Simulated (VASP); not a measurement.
Write the native input for VASP 6.6.1 that does the following.

```
Task                   : single point
Functional             : LDA
Potentials or basis    : VASP PAW LDA potentials, release 64 (Si)
Cutoff                 : 520 eV
k mesh                 : 24 × 24 × 20
Occupations            : gaussian, width 0.15 eV
Spin                   : no spin polarisation
Dipole correction      : no
Further INCAR settings : ALGO = Normal; EDIFF = 1e-06; NBANDS = 8
```

The structure of Si lies in POSCAR:

```
Si
1.0
    2.5419265304      0.0000000000      0.0000000000
   -1.2709632652      2.2013729499      0.0000000000
    0.0000000000      0.0000000000      2.5403450217
Si
1
Direct
    0.0000000000      0.0000000000      0.0000000000
```

This cell differs from its parent crystal: strain -0.030 along x and y, +0.030 along z.

These files were run (other wordings do the same):

INCAR

```
SYSTEM = Si
PREC     = Accurate       ! precision mode
ENCUT    = 520            ! plane-wave cutoff, eV
EDIFF    = 1E-6           ! SCF threshold, eV
ISMEAR   = 0              ! smearing method
SIGMA    = 0.15           ! smearing width, eV
LREAL    = .FALSE.        ! projectors in reciprocal space
LASPH    = .TRUE.         ! aspherical terms in the spheres
NELM     = 100            ! most SCF steps
ALGO     = Normal         ! electronic algorithm
ISIF     = 2              ! what is computed and relaxed
LWAVE    = .FALSE.        ! write WAVECAR
LCHARG   = .FALSE.        ! write CHGCAR
GGA      = CA             ! functional
NBANDS   = 8              ! bands
```

KPOINTS

```
Automatic mesh
0
G
  24 24 20
  0 0 0
```

Potentials or basis: VASP PAW LDA potentials, release 64 (Si).

The run is started by

```console
$ cat potpaw_LDA.64/Si/POTCAR > POTCAR
$ mpirun -np 1 vasp_std > vasp.out
```

It gave:

| Quantity | Value |
| --- | --- |
| Pressure | 3.1 GPa |
| Band gap on the k mesh | zero (band 2 reaches 16.57 eV, above the bottom of band 3 at 5.49 eV) |

Caveat: the cell differs from its parent crystal (strain -0.030 along x and y, +0.030 along z).

It took 17 s on 1 thread of Intel(R) Xeon(R) 6975P-C (Granite Rapids), on a shared host, peak memory 0.16 GiB.
